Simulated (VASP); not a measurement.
# TiOF (P4/mmm) in VASP: further runs, part 2 of 2

VASP 6.6.1.

## (4) Single point, r2SCAN

Contents of POSCAR:

```
TiOF
1.0
    2.8624600000      0.0000000000      0.0000000000
    0.0000000000      2.8624600000      0.0000000000
    0.0000000000      0.0000000000      3.9352060000
Ti O F
1 1 1
Direct
    0.0000000000      0.0000000000      0.0000000000
    0.5000000000      0.5000000000      0.0000000000
    0.0000000000      0.0000000000      0.5000000000
```

Contents of INCAR.step1:

```
SYSTEM = TiOF
PREC     = Accurate       ! precision mode
ENCUT    = 520            ! plane-wave cutoff, eV
ISMEAR   = 1              ! smearing method
SIGMA    = 0.15           ! smearing width, eV
LREAL    = .False.        ! projectors in reciprocal space
LASPH    = .True.         ! aspherical terms in the spheres
NELM     = 100            ! most SCF steps
NBANDS   = 20             ! bands
GGA      = PE             ! functional
ALGO     = Normal         ! electronic algorithm
EDIFF    = 1E-4           ! SCF threshold, eV
LWAVE    = .True.         ! write WAVECAR
LCHARG   = .False.        ! write CHGCAR
```

Contents of INCAR.step2:

```
SYSTEM = TiOF
PREC     = Accurate       ! precision mode
ENCUT    = 520            ! plane-wave cutoff, eV
EDIFF    = 1E-7           ! SCF threshold, eV
ISMEAR   = 1              ! smearing method
SIGMA    = 0.15           ! smearing width, eV
LREAL    = .False.        ! projectors in reciprocal space
LASPH    = .True.         ! aspherical terms in the spheres
NELM     = 100            ! most SCF steps
ALGO     = Normal         ! electronic algorithm
ISIF     = 2              ! what is computed and relaxed
LWAVE    = .False.        ! write WAVECAR
LCHARG   = .False.        ! write CHGCAR
METAGGA  = R2SCAN         ! meta-GGA
LMIXTAU  = .True.       
NBANDS   = 20             ! bands
ISTART   = 1
```

Contents of KPOINTS:

```
Automatic mesh
0
Gamma
  5 5 4
  0.5 0.5 0.5
```

Potentials or basis: VASP PAW PBE potentials, release 64 (Ti_sv, O, F).

On the command line:

```
cat potpaw_PBE.64/Ti_sv/POTCAR potpaw_PBE.64/O/POTCAR potpaw_PBE.64/F/POTCAR > POTCAR
cp INCAR.step1 INCAR
mpirun -np 1 vasp_std > vasp.out
cp INCAR.step2 INCAR
mpirun -np 1 vasp_std > vasp.out
```

OUTCAR:

```text
SYSTEM = TiOF
   PREC = Accurate
   ENCUT = 520
   EDIFF = 1E-7
   ISMEAR = 1
   LREAL = .False.
   LASPH = .True.
   NELM = 100
   ISIF = 2
   METAGGA = R2SCAN
   ISTART = 1

 ion  position               nearest neighbor table
   1  0.000  0.000  0.000-   3 1.97   3 1.97   2 2.02   2 2.02   2 2.02   2 2.02
   2  0.500  0.500  0.000-   1 2.02   1 2.02   1 2.02   1 2.02
   3  0.000  0.000  0.500-   1 1.97   1 1.97

  LATTYP: Found a simple tetragonal cell.
 ALAT       =     2.8624600000
 C/A-ratio  =     1.3747636648

  Lattice vectors:

 A1 = (   2.8624600000,   0.0000000000,   0.0000000000)
 A2 = (   0.0000000000,   2.8624600000,   0.0000000000)
 A3 = (   0.0000000000,   0.0000000000,   3.9352060000)

Analysis of symmetry for initial positions (statically):
=====================================================================
 Subroutine PRICEL returns:
 Original cell was already a primitive cell.

 Routine SETGRP: Setting up the symmetry group for a
 simple tetragonal supercell.

 Subroutine GETGRP returns: Found 16 space group operations
 (whereof 16 operations were pure point group operations)
 out of a pool of 16 trial point group operations.

The static configuration has the point symmetry D_4h.

Analysis of symmetry for dynamics (positions and initial velocities):
=====================================================================
 Subroutine PRICEL returns:
 Original cell was already a primitive cell.

 Routine SETGRP: Setting up the symmetry group for a
 simple tetragonal supercell.

 Subroutine GETGRP returns: Found 16 space group operations
 (whereof 16 operations were pure point group operations)
 out of a pool of 16 trial point group operations.

The dynamic configuration has the point symmetry D_4h.

 Subroutine INISYM returns: Found 16 space group operations
[... 101 lines left out ...]
   ISMEAR =     1;   SIGMA  =   0.15  broadening in eV -4-tet -1-fermi 0-gaus
   EFERMI_NEDOS =   21; number of points for ismear=-14 and -15
   IALGO  =     38    algorithm
   IMIX   =      4    mixing-type and parameters
     AMIX     =   0.40;   BMIX     =  1.00
     AMIX_MAG =   1.60;   BMIX_MAG =  1.00
  volume/ion in A,a.u.               =      10.75        72.53
  Fermi-wavevector in a.u.,A,eV,Ry     =   1.503971  2.842093 30.775399  2.261928
  Thomas-Fermi vector in A             =   2.615011
   LORBIT       =      0    0 simple, 1 ext, 2 COOP (PROOUT), +10 PAW based schemes
   METAGGA = R2SCAN    functional components
   LHFCALC =     F    Hartree Fock is set to
   AEXX    =    0.0000 exact exchange contribution
   IVDW    =     0    specifies the selected vdW correction
   LEPSILON=     F    determine dielectric tensor
   LRPA    =     F    only Hartree local field effects (RPA)
 non-spin polarized calculation
 Methfessel and Paxton  Order N= 1 SIGMA  =   0.15
  energy-cutoff  :      520.00
  volume of cell :       32.24
 maximum number of plane-waves:       880
 NGX is ok and might be reduce to    24
   NGX = 11   NGY = 11   NGZ = 15

 number of electron      25.0000007 magnetization

 Free energy of the ion-electron system (eV)
  ---------------------------------------------------
  ext. energy  EPLUGINS =         0.00000000
  ---------------------------------------------------
  free energy    TOTEN  =       -32.09448872 eV

  energy without entropy =      -32.08175563  energy(sigma->0) =      -32.09024435

 E-fermi :   7.1593     XC(G=0): -11.8246

 val. band max:        7.1319416595   @ k =   0.5000   0.3000   0.1250
 cond. band min:       7.1725178185   @ k =   0.5000   0.5000   0.3750
 fundamental gap:      0.0405761590
 Fermi energy:         7.1593272461

 k-point     1 :       0.1000    0.1000    0.1250
  band No.  band energies     occupation
      1     -54.0339      2.00000
      2     -29.3557      2.00000
      3     -29.0821      2.00000
      4     -29.0578      2.00000
      5     -20.0929      2.00000
      6     -14.8605      2.00000
[... 265 lines left out ...]
     19      19.7253      0.00000
     20      19.7253      0.00000

------------------------ aborting loop because EDIFF is reached ----------------------------------------

  FORCE on cell =-STRESS in cart. coord.  units (eV):
  Direction    XX          YY          ZZ          XY          YZ          ZX
  --------------------------------------------------------------------------------------
  -------------------------------------------------------------------------------------
  Total        0.1075822      0.1075822      0.0820731      0.0000000      0.0000000     -0.0000000
  in kB        5.3457014      5.3457014      4.0781683      0.0000000      0.0000000     -0.0000000
  external PRESSURE =       4.9231904 kB  Pullay stress =       0.0000000 kB

 VOLUME and BASIS-vectors are now :
 -----------------------------------------------------------------------------
  energy-cutoff  :      520.00
  volume of cell :       32.24
      direct lattice vectors                 reciprocal lattice vectors
     2.862460000  0.000000000  0.000000000     0.349349860  0.000000000  0.000000000
     0.000000000  2.862460000  0.000000000     0.000000000  0.349349860  0.000000000
     0.000000000  0.000000000  3.935206000     0.000000000  0.000000000  0.254116303

 POSITION                                       TOTAL-FORCE (eV/Angst)
 -----------------------------------------------------------------------------------
      0.00000      0.00000      0.00000         0.000000      0.000000      0.000000
      1.43123      1.43123      0.00000         0.000000      0.000000      0.000000
      0.00000      0.00000      1.96760         0.000000      0.000000      0.000000
 -----------------------------------------------------------------------------------
    total drift:                                0.000000     -0.000000     -0.000000

  FREE ENERGIE OF THE ION-ELECTRON SYSTEM (eV)
  ---------------------------------------------------
  free  energy   TOTEN  =       -32.0944887152 eV

  energy  without entropy=      -32.0817556273  energy(sigma->0) =      -32.09024435
```

OUTCAR.step1:

```text
SYSTEM = TiOF
   PREC = Accurate
   ENCUT = 520
   ISMEAR = 1
   LREAL = .False.
   LASPH = .True.
   NELM = 100
[... 486 lines left out ...]
      0.00000      0.00000      0.00000         0.000000      0.000000      0.000000
      1.43123      1.43123      0.00000         0.000000      0.000000      0.000000
      0.00000      0.00000      1.96760         0.000000      0.000000      0.000000
 -----------------------------------------------------------------------------------
    total drift:                                0.000000     -0.000000     -0.000000

  FREE ENERGIE OF THE ION-ELECTRON SYSTEM (eV)
  ---------------------------------------------------
  free  energy   TOTEN  =       -23.8308862141 eV

  energy  without entropy=      -23.8189522599  energy(sigma->0) =      -23.82690823
```

Wall time 41 s (1 thread of Intel Xeon 8259CL, shared host); peak memory 0.15 GiB.

What came out:

```
Free energy : -32.0945 eV
Pressure    : 0.5 GPa
```

Levels at points of the mesh, in eV from the Fermi level:
```tsv
k point	band 10	band 11	band 12	band 13	band 14	band 15
(0.10, 0.10, 0.12)	-6.16	-5.47	-5.24	-1.79	0.48	0.87
```

Caveat: the k points lie up to 0.44 Å⁻¹ apart; the PAW data sets were made with another functional, which shifts forces and pressure a little; an odd number of electrons without spin polarisation forces a metal; a magnetic or distorted state may lie lower; semilocal functionals often make such compounds metallic where correlation or magnetic order opens a gap, which also shifts bond lengths.

## (5) The runs side by side

```tsv
level	potentials or basis	gap on the mesh (eV)	pressure (GPa)
BLYP	VASP PAW PBE potentials, release 64 (Ti_sv, O, F)	none	9.6
LDA	VASP PAW LDA potentials, release 64 (Ti_sv, O, F)	none	-8.5
r2SCAN	VASP PAW PBE potentials, release 64 (Ti_sv, O, F)	none	0.5
```

Alike in all rows: task single point; no spin polarisation; cell as given; k mesh 5 × 5 × 4, shifted; cutoff (eV) 520; smearing methfessel-paxton 0.15 eV.

Caveats: all runs use coarse meshes; an odd number of electrons without spin polarisation forces a metal; a magnetic or distorted state may lie lower; semilocal functionals often make such compounds metallic where correlation or magnetic order opens a gap, which also shifts bond lengths; the PAW data sets were made with another functional, which shifts forces and pressure a little (some runs).

Absolute energies hang on the potentials; compare differences alone.
